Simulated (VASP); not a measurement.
# CaBe2Ge2 (P4/nmm) in VASP: single point with r2SCAN

Aim: the single point of CaBe2Ge2 with r2SCAN.

All numbers are computed with VASP 6.6.1; they aren't measurements. Logs are shortened: lines on timing, memory, paths and dates and some standing lists are left out, and cuts for length are marked.

**1. The cell of the first run**

It takes space group P4/nmm (No. 129, tetragonal). Conventional cell: a = 3.987 Å, b = 3.987 Å, c = 9.839 Å, α = 90.00°, β = 90.00°, γ = 90.00°. Ge (site symmetry 4mm) has 5 Be at 2.38 to 2.56 Å and 4 Ca at 3.05 Å within 3.1 Å. Within 3.0 Å of Ge (site symmetry -4m2) lie 4 Be at 2.26 Å and 4 Ge at 2.82 Å. Within 4.0 Å of Ca (site symmetry 4mm) lie 9 Ge at 3.05 to 3.75 Å and 9 Be at 3.15 to 3.53 Å and 4 Ca at 3.99 Å. Be (site symmetry 4mm) has 5 Ge at 2.26 to 2.56 Å within 3.0 Å. Within 3.1 Å of Be (site symmetry -4m2) lie 4 Ge at 2.38 Å and 4 Be at 2.82 Å.

**2. Single point, r2SCAN**

POSCAR

```
CaBe2Ge2
1.0
    3.9869860000      0.0000000000      0.0000000000
    0.0000000000      3.9869860000      0.0000000000
    0.0000000000      0.0000000000      9.8385330000
Ge Ca Be
4 2 4
Direct
    0.2500000000      0.2500000000      0.3680000000
    0.7500000000      0.7500000000      0.6320000000
    0.7500000000      0.2500000000      0.0000000000
    0.2500000000      0.7500000000      0.0000000000
    0.2500000000      0.2500000000      0.7490000000
    0.7500000000      0.7500000000      0.2510000000
    0.2500000000      0.2500000000      0.1080000000
    0.7500000000      0.7500000000      0.8920000000
    0.7500000000      0.2500000000      0.5000000000
    0.2500000000      0.7500000000      0.5000000000
```

INCAR.step1

```
  ALGO = Normal
  EDIFF = 1E-4
  ENCUT = 520
  GGA = PE
  ISMEAR = 1
  LASPH = T
  LCHARG = F
  LREAL = F
  LWAVE = T
  NBANDS = 53
  NELM = 80
  PREC = Accurate
  SIGMA = 0.0934
```

INCAR.step2

```
  ALGO = Normal
  EDIFF = 1E-6
  ENCUT = 520
  ISIF = 2
  ISMEAR = 1
  ISTART = 1
  LASPH = T
  LCHARG = F
  LMIXTAU = T
  LREAL = F
  LWAVE = F
  METAGGA = R2SCAN
  NBANDS = 53
  NELM = 80
  PREC = Accurate
  SIGMA = 0.0934
```

KPOINTS

```
k-points
0
Gamma
  7 7 3
```

Potentials or basis: VASP PAW PBE potentials, release 64 (Ge_d, Ca_sv, Be).

On the command line:

```console
> cat potpaw_PBE.64/Ge_d/POTCAR potpaw_PBE.64/Ca_sv/POTCAR potpaw_PBE.64/Be/POTCAR > POTCAR
> cp INCAR.step1 INCAR
> mpirun -np 1 vasp_std > vasp.out
> cp INCAR.step2 INCAR
> mpirun -np 1 vasp_std > vasp.out
```

OUTCAR:

```text
EDIFF = 1E-6
   ENCUT = 520
   ISIF = 2
   ISMEAR = 1
   ISTART = 1
   LASPH = T
   LREAL = F
   METAGGA = R2SCAN
   NELM = 80
   PREC = Accurate

 ion  position               nearest neighbor table
   1  0.250  0.250  0.368-   9 2.38  10 2.38  10 2.38   9 2.38   7 2.56   6 3.05   6 3.05   6 3.05
                             6 3.05
   2  0.750  0.750  0.632-   9 2.38  10 2.38   9 2.38  10 2.38   8 2.56   5 3.05   5 3.05   5 3.05
                             5 3.05
   3  0.750  0.250  0.000-   7 2.26   8 2.26   8 2.26   7 2.26   4 2.82   4 2.82   4 2.82   4 2.82

   4  0.250  0.750  0.000-   7 2.26   8 2.26   7 2.26   8 2.26   3 2.82   3 2.82   3 2.82   3 2.82

   5  0.250  0.250  0.749-   2 3.05   2 3.05   2 3.05   2 3.05
   6  0.750  0.750  0.251-   1 3.05   1 3.05   1 3.05   1 3.05
   7  0.250  0.250  0.108-   3 2.26   4 2.26   4 2.26   3 2.26   1 2.56
   8  0.750  0.750  0.892-   3 2.26   4 2.26   3 2.26   4 2.26   2 2.56
   9  0.750  0.250  0.500-   1 2.38   2 2.38   2 2.38   1 2.38
  10  0.250  0.750  0.500-   1 2.38   2 2.38   1 2.38   2 2.38

  LATTYP: Found a simple tetragonal cell.
 ALAT       =     3.9869860000
 C/A-ratio  =     2.4676617876

  Lattice vectors:

 A1 = (   3.9869860000,   0.0000000000,   0.0000000000)
 A2 = (   0.0000000000,   3.9869860000,   0.0000000000)
 A3 = (   0.0000000000,   0.0000000000,   9.8385330000)

Analysis of symmetry for initial positions (statically):
=====================================================================
 Subroutine PRICEL returns:
 Original cell was already a primitive cell.

 Routine SETGRP: Setting up the symmetry group for a
 simple tetragonal supercell.

 Subroutine GETGRP returns: Found 16 space group operations
 (whereof  4 operations were pure point group operations)
 out of a pool of 16 trial point group operations.

The static configuration has the point symmetry C_2h.
 The point group associated with its full space group is D_4h.

Analysis of symmetry for dynamics (positions and initial velocities):
=====================================================================
 Subroutine PRICEL returns:
 Original cell was already a primitive cell.

 Routine SETGRP: Setting up the symmetry group for a
 simple tetragonal supercell.

 Subroutine GETGRP returns: Found 16 space group operations
 (whereof  4 operations were pure point group operations)
 out of a pool of 16 trial point group operations.

The dynamic configuration has the point symmetry C_2h.
 The point group associated with its full space group is D_4h.

 Subroutine INISYM returns: Found 16 space group operations
 (whereof  4 operations are pure point group operations),
 and found     1 'primitive' translations

----------------------------------------------------------------------------------------

                                     Primitive cell

  volume of cell :     156.3939

  direct lattice vectors                    reciprocal lattice vectors
     3.986986000  0.000000000  0.000000000     0.250816030  0.000000000  0.000000000
     0.000000000  3.986986000  0.000000000     0.000000000  0.250816030  0.000000000
     0.000000000  0.000000000  9.838533000     0.000000000  0.000000000  0.101641169

  length of vectors
     3.986986000  3.986986000  9.838533000     0.250816030  0.250816030  0.101641169

  position of ions in fractional coordinates (direct lattice)
     0.250000000  0.250000000  0.368000000
     0.750000000  0.750000000  0.632000000
     0.750000000  0.250000000  0.000000000
     0.250000000  0.750000000  0.000000000
     0.250000000  0.250000000  0.749000000
     0.750000000  0.750000000  0.251000000
     0.250000000  0.250000000  0.108000000
     0.750000000  0.750000000  0.892000000
     0.750000000  0.250000000  0.500000000
     0.250000000  0.750000000  0.500000000

  ion indices of the primitive-cell ions
   primitive index   ion index
                 1           1
                 2           2
                 3           3
                 4           4
                 5           5
                 6           6
                 7           7
                 8           8
                 9           9
                10          10

----------------------------------------------------------------------------------------

 KPOINTS: k-points

Automatic generation of k-mesh.
 Grid dimensions read from file:
 generate k-points for:    7    7    3

 Generating k-lattice:

  Cartesian coordinates                     Fractional coordinates (reciprocal lattice)
     0.035830861  0.000000000  0.000000000     0.142857143  0.000000000  0.000000000
     0.000000000  0.035830861  0.000000000     0.000000000  0.142857143  0.000000000
     0.000000000  0.000000000  0.033880390     0.000000000  0.000000000  0.333333333

  Length of vectors
     0.035830861  0.035830861  0.033880390

  Shift w.r.t. Gamma in fractional coordinates (k-lattice)
     0.000000000  0.000000000  0.000000000

 Subroutine IBZKPT returns following result:
 ===========================================

 Found     20 irreducible k-points:

 Following reciprocal coordinates:
            Coordinates               Weight
  0.000000  0.000000  0.000000      1.000000
  0.142857  0.000000  0.000000      4.000000
  0.285714  0.000000  0.000000      4.000000
  0.428571  0.000000  0.000000      4.000000
  0.142857  0.142857  0.000000      4.000000
  0.285714  0.142857  0.000000      8.000000
[... 12 lines left out ...]
  0.428571  0.285714  0.333333     16.000000
  0.428571  0.428571  0.333333      8.000000
   k-points           NKPTS =     20   k-points in BZ     NKDIM =     20   number of bands    NBANDS=     53
   number of dos      NEDOS =    301   number of ions     NIONS =     10
   total plane-waves  NPLWV =  72000
   dimension x,y,z NGX =    30 NGY =   30 NGZ =   80
   dimension x,y,z NGXF=    60 NGYF=   60 NGZF=  160
   ions per type =               4   2   4
   NGX,Y,Z   is equivalent  to a cutoff of  12.51, 12.51, 13.52 a.u.
   NGXF,Y,Z  is equivalent  to a cutoff of  25.02, 25.02, 27.04 a.u.
 SYSTEM =  unknown system
   PREC   = accura    normal or accurate (medium, high low for compatibility)
   ISTART =      1    job   : 0-new  1-cont  2-samecut
   ICHARG =      0    charge: 1-file 2-atom 10-const
   ISPIN  =      1    spin polarized calculation?
   LNONCOLLINEAR =      F non collinear calculations
   LSORBIT =      F    spin-orbit coupling
   LASPH  =      T    aspherical Exc in radial PAW
   ENCUT  =  520.0 eV  38.22 Ry    6.18 a.u.   7.41  7.41 18.29*2*pi/ulx,y,z
   NELM   =     80;   NELMIN=  2; NELMDL=  0     # of ELM steps
   EDIFF  = 0.1E-05   stopping-criterion for ELM
   LREAL  =      F    real-space projection
   EDIFFG = 0.1E-04   stopping-criterion for IOM
   NSW    =      0    number of steps for IOM
   IBRION =     -1    ionic relax: 0-MD 1-quasi-New 2-CG
   NFREE  =      0    steps in history (QN), initial steepest desc. (CG)
   ISIF   =      2    stress and relaxation
   ISYM   =      2    0-nonsym 1-usesym 2-fastsym
   POTIM  = 0.5000    time-step for ionic-motion
   TEBEG  =    0.0;   TEEND  =   0.0 temperature during run
   PSTRESS=    0.0 pullay stress
   NELECT =      84.0000    total number of electrons
   NUPDOWN=      -1.0000    fix difference up-down
   EMIN   =  10.00;   EMAX   =-10.00  energy-range for DOS
   EFERMI =   0.00;   METHOD = LEGACY
   ISMEAR =     1;   SIGMA  =   0.09  broadening in eV -4-tet -1-fermi 0-gaus
   EFERMI_NEDOS =   21; number of points for ismear=-14 and -15
   IALGO  =     38    algorithm
   IMIX   =      4    mixing-type and parameters
     AMIX     =   0.40;   BMIX     =  1.00
     AMIX_MAG =   1.60;   BMIX_MAG =  1.00
  volume/ion in A,a.u.               =      15.64       105.54
  Fermi-wavevector in a.u.,A,eV,Ry     =   1.330744  2.514742 24.094297  1.770881
  Thomas-Fermi vector in A             =   2.459808
   LORBIT       =      0    0 simple, 1 ext, 2 COOP (PROOUT), +10 PAW based schemes
   METAGGA = R2SCAN    functional components
   LHFCALC =     F    Hartree Fock is set to
   AEXX    =    0.0000 exact exchange contribution
   IVDW    =     0    specifies the selected vdW correction
   LEPSILON=     F    determine dielectric tensor
   LRPA    =     F    only Hartree local field effects (RPA)
 non-spin polarized calculation
 Methfessel and Paxton  Order N= 1 SIGMA  =   0.09
  energy-cutoff  :      520.00
  volume of cell :      156.39
 maximum number of plane-waves:      4253
 NGX is ok and might be reduce to    30
   NGX = 15   NGY = 15   NGZ = 37

 number of electron      83.9999972 magnetization

 Free energy of the ion-electron system (eV)
  ---------------------------------------------------
  ext. energy  EPLUGINS =         0.00000000
  ---------------------------------------------------
  free energy    TOTEN  =       -89.28076024 eV

  energy without entropy =      -89.27723649  energy(sigma->0) =      -89.27958566

 E-fermi :   5.8796     XC(G=0): -11.3415

 val. band max:        5.8603037179   @ k =   0.1429   0.1429   0.0000
 cond. band min:       5.8821943728   @ k =   0.0000   0.0000   0.0000
 fundamental gap:      0.0218906548
 Fermi energy:         5.8796025554

 k-point     1 :       0.0000    0.0000    0.0000
  band No.  band energies     occupation
      1     -36.6907      2.00000
      2     -36.6906      2.00000
      3     -19.5042      2.00000
      4     -19.4800      2.00000
      5     -19.3329      2.00000
      6     -19.3310      2.00000
[... 45 lines left out ...]
     52      10.1545      0.00000
     53      10.3069      0.00000

 k-point     2 :       0.1429    0.0000    0.0000
  band No.  band energies     occupation
      1     -36.6899      2.00000
      2     -36.6898      2.00000
      3     -19.4922      2.00000
      4     -19.4715      2.00000
      5     -19.3394      2.00000
      6     -19.3278      2.00000
[... 45 lines left out ...]
     52       9.9383      0.00000
     53      10.4948      0.00000
[... 950 lines left out ...]
     52      10.9788      0.00000
     53      11.1700      0.00000

 k-point    20 :       0.4286    0.4286    0.3333
  band No.  band energies     occupation
      1     -36.6828      2.00000
      2     -36.6828      2.00000
      3     -19.4197      2.00000
      4     -19.4079      2.00000
      5     -19.3974      2.00000
      6     -19.3901      2.00000
[... 45 lines left out ...]
     52      11.3803      0.00000
     53      11.3917      0.00000

------------------------ aborting loop because EDIFF is reached ----------------------------------------

  FORCE on cell =-STRESS in cart. coord.  units (eV):
  Direction    XX          YY          ZZ          XY          YZ          ZX
  --------------------------------------------------------------------------------------
  -------------------------------------------------------------------------------------
  Total        3.9909209      3.9909209      1.3539904     -0.0000000      0.0000000      0.0000000
  in kB       40.8849939     40.8849939     13.8709562     -0.0000000      0.0000000      0.0000000
  external PRESSURE =      31.8803147 kB  Pullay stress =       0.0000000 kB

 VOLUME and BASIS-vectors are now :
 -----------------------------------------------------------------------------
  energy-cutoff  :      520.00
  volume of cell :      156.39
      direct lattice vectors                 reciprocal lattice vectors
     3.986986000  0.000000000  0.000000000     0.250816030  0.000000000  0.000000000
     0.000000000  3.986986000  0.000000000     0.000000000  0.250816030  0.000000000
     0.000000000  0.000000000  9.838533000     0.000000000  0.000000000  0.101641169

 POSITION                                       TOTAL-FORCE (eV/Angst)
 -----------------------------------------------------------------------------------
      0.99675      0.99675      3.62058        -0.000000     -0.000000     -0.489067
      2.99024      2.99024      6.21795         0.000000      0.000000      0.489067
      2.99024      0.99675      0.00000        -0.000000      0.000000      0.000000
      0.99675      2.99024      0.00000         0.000000     -0.000000     -0.000000
      0.99675      0.99675      7.36906        -0.000000     -0.000000     -0.061880
      2.99024      2.99024      2.46947         0.000000     -0.000000      0.061880
      0.99675      0.99675      1.06256        -0.000000      0.000000      2.216470
      2.99024      2.99024      8.77597        -0.000000     -0.000000     -2.216470
      2.99024      0.99675      4.91927        -0.000000     -0.000000      0.000000
      0.99675      2.99024      4.91927        -0.000000     -0.000000      0.000000
 -----------------------------------------------------------------------------------
    total drift:                                0.000000      0.000000     -0.000000

  FREE ENERGIE OF THE ION-ELECTRON SYSTEM (eV)
  ---------------------------------------------------
  free  energy   TOTEN  =       -89.2807602372 eV

  energy  without entropy=      -89.2772364946  energy(sigma->0) =      -89.27958566
```

It took 23 min on 1 thread of Oxide Virtual Turin-like, shared host; peak memory 0.33 GiB.

Results:

```
Free energy            : -89.2808 eV
Pressure               : 3.2 GPa
Largest force          : 2.216 eV/Å
Band gap on the k mesh : zero (band 42 reaches 6.62 eV, above the bottom of band 43 at 5.45 eV)
```

Forces on the atoms (eV/Å):
```
Ge   0.000  0.000 -0.489
Ge   0.000  0.000  0.489
Ge   0.000  0.000  0.000
Ge   0.000  0.000  0.000
Ca   0.000  0.000 -0.062
Ca   0.000  0.000  0.062
Be   0.000  0.000  2.216
Be   0.000  0.000 -2.216
Be   0.000  0.000  0.000
Be   0.000  0.000  0.000
```

Caveat: the PAW data sets were made with another functional, which shifts forces and pressure a little.
